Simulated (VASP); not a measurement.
# LaP (Fm-3m) in VASP: further runs, part 2 of 2

VASP 6.6.1. The steps go on from the part before.

## (3) Single point, BLYP

INCAR reads:

```
PREC = Accurate
ENCUT = 520
EDIFF = 1E-6
ISMEAR = 1
SIGMA = 0.1
LREAL = False
LASPH = True
NELM = 80
ALGO = Normal
ISIF = 2
LWAVE = False
LCHARG = True
GGA = B5
ALDAX = 1.0
AGGAX = 1.0
AGGAC = 1.0
ALDAC = 0.0
LELF = True
LVHAR = True
NBANDS = 15
```

KPOINTS reads:

```
regular mesh
0
Gamma
  6 6 6
```

POSCAR reads:

```
LaP
1.0
    0.0000000000      3.0125000000      3.0125000000
    3.0125000000      0.0000000000      3.0125000000
    3.0125000000      3.0125000000      0.0000000000
La P
1 1
Direct
    0.0000000000      0.0000000000      0.0000000000
    0.5000000000      0.5000000000      0.5000000000
```

Potentials or basis: VASP PAW PBE potentials, release 64 (La, P).

The run is started by

```sh
cat potpaw_PBE.64/La/POTCAR potpaw_PBE.64/P/POTCAR > POTCAR
mpirun -np 1 vasp_std > vasp.out
```

OUTCAR:

```text
PREC = Accurate
   ENCUT = 520
   EDIFF = 1E-6
   ISMEAR = 1
   LREAL = False
   LASPH = True
   NELM = 80
   ISIF = 2
   GGA = B5

 ion  position               nearest neighbor table
   1  0.000  0.000  0.000-   2 3.01   2 3.01   2 3.01   2 3.01   2 3.01   2 3.01
   2  0.500  0.500  0.500-   1 3.01   1 3.01   1 3.01   1 3.01   1 3.01   1 3.01

  LATTYP: Found a face centered cubic cell.
 ALAT       =     6.0250000000

  Lattice vectors:

 A1 = (   0.0000000000,   3.0125000000,   3.0125000000)
 A2 = (   3.0125000000,   0.0000000000,   3.0125000000)
 A3 = (   3.0125000000,   3.0125000000,   0.0000000000)

Analysis of symmetry for initial positions (statically):
=====================================================================
 Subroutine PRICEL returns:
 Original cell was already a primitive cell.

 Routine SETGRP: Setting up the symmetry group for a
 face centered cubic supercell.

 Subroutine GETGRP returns: Found 48 space group operations
 (whereof 48 operations were pure point group operations)
 out of a pool of 48 trial point group operations.

The static configuration has the point symmetry O_h .

Analysis of symmetry for dynamics (positions and initial velocities):
=====================================================================
 Subroutine PRICEL returns:
 Original cell was already a primitive cell.

 Routine SETGRP: Setting up the symmetry group for a
 face centered cubic supercell.

 Subroutine GETGRP returns: Found 48 space group operations
 (whereof 48 operations were pure point group operations)
 out of a pool of 48 trial point group operations.

The dynamic configuration has the point symmetry O_h .

 Subroutine INISYM returns: Found 48 space group operations
 (whereof 48 operations are pure point group operations),
 and found     1 'primitive' translations

----------------------------------------------------------------------------------------

                                     Primitive cell

  volume of cell :      54.6778

  direct lattice vectors                    reciprocal lattice vectors
     0.000000000  3.012500000  3.012500000    -0.165975104  0.165975104  0.165975104
     3.012500000  0.000000000  3.012500000     0.165975104 -0.165975104  0.165975104
     3.012500000  3.012500000  0.000000000     0.165975104  0.165975104 -0.165975104

  length of vectors
     4.260318357  4.260318357  4.260318357     0.287477312  0.287477312  0.287477312

  position of ions in fractional coordinates (direct lattice)
     0.000000000  0.000000000  0.000000000
     0.500000000  0.500000000  0.500000000

  ion indices of the primitive-cell ions
   primitive index   ion index
                 1           1
                 2           2

----------------------------------------------------------------------------------------

 KPOINTS: regular mesh

Automatic generation of k-mesh.
 Grid dimensions read from file:
 generate k-points for:    6    6    6

 Generating k-lattice:

  Cartesian coordinates                     Fractional coordinates (reciprocal lattice)
    -0.027662517  0.027662517  0.027662517     0.166666667  0.000000000  0.000000000
     0.027662517 -0.027662517  0.027662517     0.000000000  0.166666667  0.000000000
     0.027662517  0.027662517 -0.027662517     0.000000000  0.000000000  0.166666667

  Length of vectors
     0.047912885  0.047912885  0.047912885

[... 28 lines left out ...]
   total plane-waves  NPLWV =  32768
   dimension x,y,z NGX =    32 NGY =   32 NGZ =   32
   dimension x,y,z NGXF=    64 NGYF=   64 NGZF=   64
   ions per type =               1   1
   NGX,Y,Z   is equivalent  to a cutoff of  12.49, 12.49, 12.49 a.u.
   NGXF,Y,Z  is equivalent  to a cutoff of  24.97, 24.97, 24.97 a.u.
 SYSTEM =  unknown system
   PREC   = accura    normal or accurate (medium, high low for compatibility)
   ISTART =      0    job   : 0-new  1-cont  2-samecut
   ICHARG =      2    charge: 1-file 2-atom 10-const
   ISPIN  =      1    spin polarized calculation?
   LNONCOLLINEAR =      F non collinear calculations
   LSORBIT =      F    spin-orbit coupling
   LASPH  =      T    aspherical Exc in radial PAW
   ENCUT  =  520.0 eV  38.22 Ry    6.18 a.u.   7.92  7.92  7.92*2*pi/ulx,y,z
   NELM   =     80;   NELMIN=  2; NELMDL= -5     # of ELM steps
   EDIFF  = 0.1E-05   stopping-criterion for ELM
   LREAL  =      F    real-space projection
   EDIFFG = 0.1E-04   stopping-criterion for IOM
   NSW    =      0    number of steps for IOM
   IBRION =     -1    ionic relax: 0-MD 1-quasi-New 2-CG
   NFREE  =      0    steps in history (QN), initial steepest desc. (CG)
   ISIF   =      2    stress and relaxation
   ISYM   =      2    0-nonsym 1-usesym 2-fastsym
   POTIM  = 0.5000    time-step for ionic-motion
   TEBEG  =    0.0;   TEEND  =   0.0 temperature during run
   PSTRESS=    0.0 pullay stress
   NELECT =      16.0000    total number of electrons
   NUPDOWN=      -1.0000    fix difference up-down
   EMIN   =  10.00;   EMAX   =-10.00  energy-range for DOS
   EFERMI =   0.00;   METHOD = LEGACY
   ISMEAR =     1;   SIGMA  =   0.10  broadening in eV -4-tet -1-fermi 0-gaus
   EFERMI_NEDOS =   21; number of points for ismear=-14 and -15
   IALGO  =     38    algorithm
   IMIX   =      4    mixing-type and parameters
     AMIX     =   0.40;   BMIX     =  1.00
     AMIX_MAG =   1.60;   BMIX_MAG =  1.00
  volume/ion in A,a.u.               =      27.34       184.49
  Fermi-wavevector in a.u.,A,eV,Ry     =   1.086870  2.053887 16.072390  1.181287
  Thomas-Fermi vector in A             =   2.223017
   LORBIT       =      0    0 simple, 1 ext, 2 COOP (PROOUT), +10 PAW based schemes
   GGA     = B5    functional components
   LHFCALC =     F    Hartree Fock is set to
   AEXX    =    0.0000 exact exchange contribution
   IVDW    =     0    specifies the selected vdW correction
   LEPSILON=     F    determine dielectric tensor
   LRPA    =     F    only Hartree local field effects (RPA)
 non-spin polarized calculation
 Methfessel and Paxton  Order N= 1 SIGMA  =   0.10
  energy-cutoff  :      520.00
  volume of cell :       54.68
 maximum number of plane-waves:      1488
   NGX = 15   NGY = 15   NGZ = 15

 number of electron      15.9999999 magnetization

 Free energy of the ion-electron system (eV)
  ---------------------------------------------------
  ext. energy  EPLUGINS =         0.00000000
  ---------------------------------------------------
  free energy    TOTEN  =       -11.95669067 eV

  energy without entropy =      -11.95614968  energy(sigma->0) =      -11.95651034

 E-fermi :   7.0158     XC(G=0):  -9.0793

 val. band max:        7.0151824882   @ k =   0.0000   0.0000   0.0000
 cond. band min:       7.0211486343   @ k =   0.5000   0.5000   0.0000
 fundamental gap:      0.0059661462
 Fermi energy:         7.0158434317

 k-point     1 :       0.0000    0.0000    0.0000
  band No.  band energies     occupation
      1     -24.8763      2.00000
      2      -8.3761      2.00000
      3      -8.3761      2.00000
      4      -8.3761      2.00000
      5      -2.1912      2.00000
      6       7.0152      1.01119
      7       7.0152      1.01119
      8       7.0152      1.01119
      9       8.8045     -0.00000
     10       8.8045     -0.00000
     11       8.8045     -0.00000
     12       9.4329      0.00000
     13       9.6309      0.00000
     14       9.6309      0.00000
[... 257 lines left out ...]
      2      -8.7891      2.00000
      3      -8.6434      2.00000
      4      -8.6091      2.00000
      5      -1.5510      2.00000
      6       5.6456      2.00000
      7       6.0719      2.00000
      8       6.1660      2.00000
      9       8.4083     -0.00000
     10       9.4964      0.00000
     11       9.7079      0.00000
     12       9.7481      0.00000
     13       9.7742      0.00000
     14       9.8462      0.00000
     15       9.9457      0.00000

------------------------ aborting loop because EDIFF is reached ----------------------------------------

  FORCE on cell =-STRESS in cart. coord.  units (eV):
  Direction    XX          YY          ZZ          XY          YZ          ZX
  --------------------------------------------------------------------------------------
  -------------------------------------------------------------------------------------
  Total        1.6681758      1.6681758      1.6681758      0.0000000      0.0000000      0.0000000
  in kB       48.8811299     48.8811299     48.8811299      0.0000000      0.0000000      0.0000000
  external PRESSURE =      48.8811299 kB  Pullay stress =       0.0000000 kB

 VOLUME and BASIS-vectors are now :
 -----------------------------------------------------------------------------
  energy-cutoff  :      520.00
  volume of cell :       54.68
      direct lattice vectors                 reciprocal lattice vectors
     0.000000000  3.012500000  3.012500000    -0.165975104  0.165975104  0.165975104
     3.012500000  0.000000000  3.012500000     0.165975104 -0.165975104  0.165975104
     3.012500000  3.012500000  0.000000000     0.165975104  0.165975104 -0.165975104

 POSITION                                       TOTAL-FORCE (eV/Angst)
 -----------------------------------------------------------------------------------
      0.00000      0.00000      0.00000         0.000000      0.000000     -0.000000
      3.01250      3.01250      3.01250         0.000000     -0.000000      0.000000
 -----------------------------------------------------------------------------------
    total drift:                                0.000000     -0.000000     -0.000000

  FREE ENERGIE OF THE ION-ELECTRON SYSTEM (eV)
  ---------------------------------------------------
  free  energy   TOTEN  =       -11.9566906691 eV

  energy  without entropy=      -11.9561496830  energy(sigma->0) =      -11.95651034
```

Run time: 71 s. Hardware: 1 thread of Intel Xeon Platinum 8488C (Sapphire Rapids), shared host; peak memory 0.18 GiB.

Results:

| Item | Value |
| --- | --- |
| Free energy | -11.9567 eV |
| Pressure | 4.9 GPa |
| Band gap on the k mesh | 0.01 eV (least direct gap 0.18 eV) |

Levels at points of the mesh, in eV from the valence-band top:
```tsv
k point	band 6	band 7	band 8	band 9	band 10	band 11
(0.00, 0.00, 0.00)	0.00	0.00	0.00	1.79	1.79	1.79
(0.50, 0.00, 0.00)	-3.00	-1.70	-1.70	2.33	2.53	2.53
(0.50, 0.50, 0.00)	-0.86	-0.18	-0.18	0.01	2.65	2.69
```

Caveat: the PAW data sets were made with another functional, which shifts forces and pressure a little; spin-orbit coupling is left out, which moves the levels of the heavy elements. A k mesh can miss the band edges.

## (4) Single point, PBEsol

INCAR reads:

```
PREC = Accurate ; ENCUT = 520
EDIFF = 1E-6 ; ISMEAR = 1
SIGMA = 0.1 ; LREAL = False
LASPH = True ; NELM = 100
ALGO = Normal ; ISIF = 2
LWAVE = False ; LCHARG = True
GGA = PS ; LELF = True
LVHAR = True ; NBANDS = 15
```

KPOINTS reads:

```
Automatic mesh
0
Gamma
  6 6 6
```

POSCAR is that of step 3.

Potentials or basis: VASP PAW PBE potentials, release 64 (La, P).

The run is started by

```sh
cat potpaw_PBE.64/La/POTCAR potpaw_PBE.64/P/POTCAR > POTCAR
mpirun -np 1 vasp_std > vasp.out
```

OUTCAR:

```text
PREC = Accurate
   ENCUT = 520
   EDIFF = 1E-6
   ISMEAR = 1
   LREAL = False
   LASPH = True
   NELM = 100
   ISIF = 2
   GGA = PS

 ion  position               nearest neighbor table
   1  0.000  0.000  0.000-   2 3.01   2 3.01   2 3.01   2 3.01   2 3.01   2 3.01
   2  0.500  0.500  0.500-   1 3.01   1 3.01   1 3.01   1 3.01   1 3.01   1 3.01

  LATTYP: Found a face centered cubic cell.
 ALAT       =     6.0250000000

  Lattice vectors:

 A1 = (   0.0000000000,   3.0125000000,   3.0125000000)
 A2 = (   3.0125000000,   0.0000000000,   3.0125000000)
 A3 = (   3.0125000000,   3.0125000000,   0.0000000000)

Analysis of symmetry for initial positions (statically):
=====================================================================
 Subroutine PRICEL returns:
 Original cell was already a primitive cell.

 Routine SETGRP: Setting up the symmetry group for a
 face centered cubic supercell.

 Subroutine GETGRP returns: Found 48 space group operations
 (whereof 48 operations were pure point group operations)
 out of a pool of 48 trial point group operations.

The static configuration has the point symmetry O_h .

Analysis of symmetry for dynamics (positions and initial velocities):
=====================================================================
 Subroutine PRICEL returns:
 Original cell was already a primitive cell.

 Routine SETGRP: Setting up the symmetry group for a
 face centered cubic supercell.

 Subroutine GETGRP returns: Found 48 space group operations
 (whereof 48 operations were pure point group operations)
 out of a pool of 48 trial point group operations.

The dynamic configuration has the point symmetry O_h .

 Subroutine INISYM returns: Found 48 space group operations
 (whereof 48 operations are pure point group operations),
 and found     1 'primitive' translations

----------------------------------------------------------------------------------------

                                     Primitive cell

  volume of cell :      54.6778

  direct lattice vectors                    reciprocal lattice vectors
     0.000000000  3.012500000  3.012500000    -0.165975104  0.165975104  0.165975104
     3.012500000  0.000000000  3.012500000     0.165975104 -0.165975104  0.165975104
[... 111 lines left out ...]
 maximum number of plane-waves:      1488
   NGX = 15   NGY = 15   NGZ = 15

 number of electron      15.9999999 magnetization

 Free energy of the ion-electron system (eV)
  ---------------------------------------------------
  ext. energy  EPLUGINS =         0.00000000
  ---------------------------------------------------
  free energy    TOTEN  =       -14.21125840 eV

  energy without entropy =      -14.21251512  energy(sigma->0) =      -14.21167731

 E-fermi :   6.3049     XC(G=0):  -9.8499

 val. band max:        6.2527628994   @ k =   0.5000   0.5000   0.0000
 cond. band min:       6.4728841227   @ k =   0.0000   0.0000   0.0000
 fundamental gap:      0.2201212233
 Fermi energy:         6.3048746256

 k-point     1 :       0.0000    0.0000    0.0000
  band No.  band energies     occupation
      1     -25.3601      2.00000
      2      -8.8830      2.00000
      3      -8.8830      2.00000
      4      -8.8830      2.00000
      5      -2.7981      2.00000
      6       6.4729     -0.03885
      7       6.4729     -0.03885
      8       6.4729     -0.03885
      9       8.0952     -0.00000
     10       8.0952     -0.00000
     11       8.0952     -0.00000
     12       8.9713      0.00000
     13       8.9713      0.00000
     14       9.0778      0.00000
[... 257 lines left out ...]
      2      -9.3177      2.00000
      3      -9.1637      2.00000
      4      -9.1269      2.00000
      5      -2.1141      2.00000
      6       5.0183      2.00000
      7       5.3704      2.00000
      8       5.4608      2.00000
      9       7.7699     -0.00000
     10       9.1288      0.00000
     11       9.4185      0.00000
     12       9.4672      0.00000
     13       9.4921      0.00000
     14       9.5901      0.00000
     15       9.6558      0.00000

------------------------ aborting loop because EDIFF is reached ----------------------------------------

  FORCE on cell =-STRESS in cart. coord.  units (eV):
  Direction    XX          YY          ZZ          XY          YZ          ZX
  --------------------------------------------------------------------------------------
  -------------------------------------------------------------------------------------
  Total       -0.5785389     -0.5785389     -0.5785389      0.0000000      0.0000000     -0.0000000
  in kB      -16.9524297    -16.9524297    -16.9524297      0.0000000      0.0000000     -0.0000000
  external PRESSURE =     -16.9524297 kB  Pullay stress =       0.0000000 kB

 VOLUME and BASIS-vectors are now :
 -----------------------------------------------------------------------------
  energy-cutoff  :      520.00
  volume of cell :       54.68
      direct lattice vectors                 reciprocal lattice vectors
     0.000000000  3.012500000  3.012500000    -0.165975104  0.165975104  0.165975104
     3.012500000  0.000000000  3.012500000     0.165975104 -0.165975104  0.165975104
     3.012500000  3.012500000  0.000000000     0.165975104  0.165975104 -0.165975104

 POSITION                                       TOTAL-FORCE (eV/Angst)
 -----------------------------------------------------------------------------------
      0.00000      0.00000      0.00000         0.000000     -0.000000     -0.000000
      3.01250      3.01250      3.01250        -0.000000      0.000000      0.000000
 -----------------------------------------------------------------------------------
    total drift:                                0.000000     -0.000000     -0.000000

  FREE ENERGIE OF THE ION-ELECTRON SYSTEM (eV)
  ---------------------------------------------------
  free  energy   TOTEN  =       -14.2112583984 eV

  energy  without entropy=      -14.2125151204  energy(sigma->0) =      -14.21167731
```

stdout:

```text
POSCAR found type information on POSCAR LaP
 POSCAR found :  2 types and       2 ions
 scaLAPACK will be used
 -----------------------------------------------------------------------------
|                                                                             |
|                                                                             |
|     You enforced a specific xc type in the INCAR file but a different       |
|     I HOPE YOU KNOW WHAT YOU ARE DOING!                                     |
|                                                                             |
 -----------------------------------------------------------------------------

 LDA part: xc-table for (Slater+PW92), standard interpolation
 POSCAR, INCAR and KPOINTS ok, starting setup
 FFT: planning ... GRIDC
 FFT: planning ... GRID_SOFT
 FFT: planning ... GRID
 WAVECAR not read
 entering main loop
```

Wall time 26 s (1 thread of Intel Xeon Platinum 8488C (Sapphire Rapids), shared host); peak memory 0.18 GiB.

Results:

| Quantity | Value |
| --- | --- |
| Free energy | -14.2113 eV |
| Pressure | -1.7 GPa |
| Band gap on the k mesh | zero (bands 8 and 9 overlap by 0.22 eV) |

Levels at points of the mesh, in eV from the Fermi level:
```csv
k point,band 4,band 5,band 6,band 7,band 8,band 9,band 10,band 11,band 12,band 13
"(0.00, 0.00, 0.00)",-15.19,-9.10,0.17,0.17,0.17,1.79,1.79,1.79,2.67,2.67
"(0.50, 0.00, 0.00)",-15.24,-7.59,-3.03,-1.62,-1.62,2.59,2.92,2.92,3.22,3.22
"(0.50, 0.50, 0.00)",-15.39,-8.72,-0.85,-0.11,-0.05,-0.05,3.07,3.11,3.19,3.19
```

Caveat: the PAW data sets were made with another functional, which shifts forces and pressure a little; spin-orbit coupling is left out, which moves the levels of the heavy elements.

## (5) Overview

| level | potentials or basis | gap on the mesh (eV) | pressure (GPa) |
| --- | --- | --- | --- |
| LDA | VASP PAW LDA potentials, release 64 (La, P) | none | -3.2 |
| BLYP | VASP PAW PBE potentials, release 64 (La, P) | 0.01 | 4.9 |
| PBEsol | VASP PAW PBE potentials, release 64 (La, P) | none | -1.7 |

Alike in all rows: task single point; no spin polarisation; cell as given; k mesh 6 × 6 × 6; cutoff (eV) 520; smearing methfessel-paxton 0.1 eV.

Caveats: spin-orbit coupling is left out, which moves the levels of the heavy elements; the PAW data sets were made with another functional, which shifts forces and pressure a little (at least some runs).

Absolute energies hang on the potentials; compare differences alone.
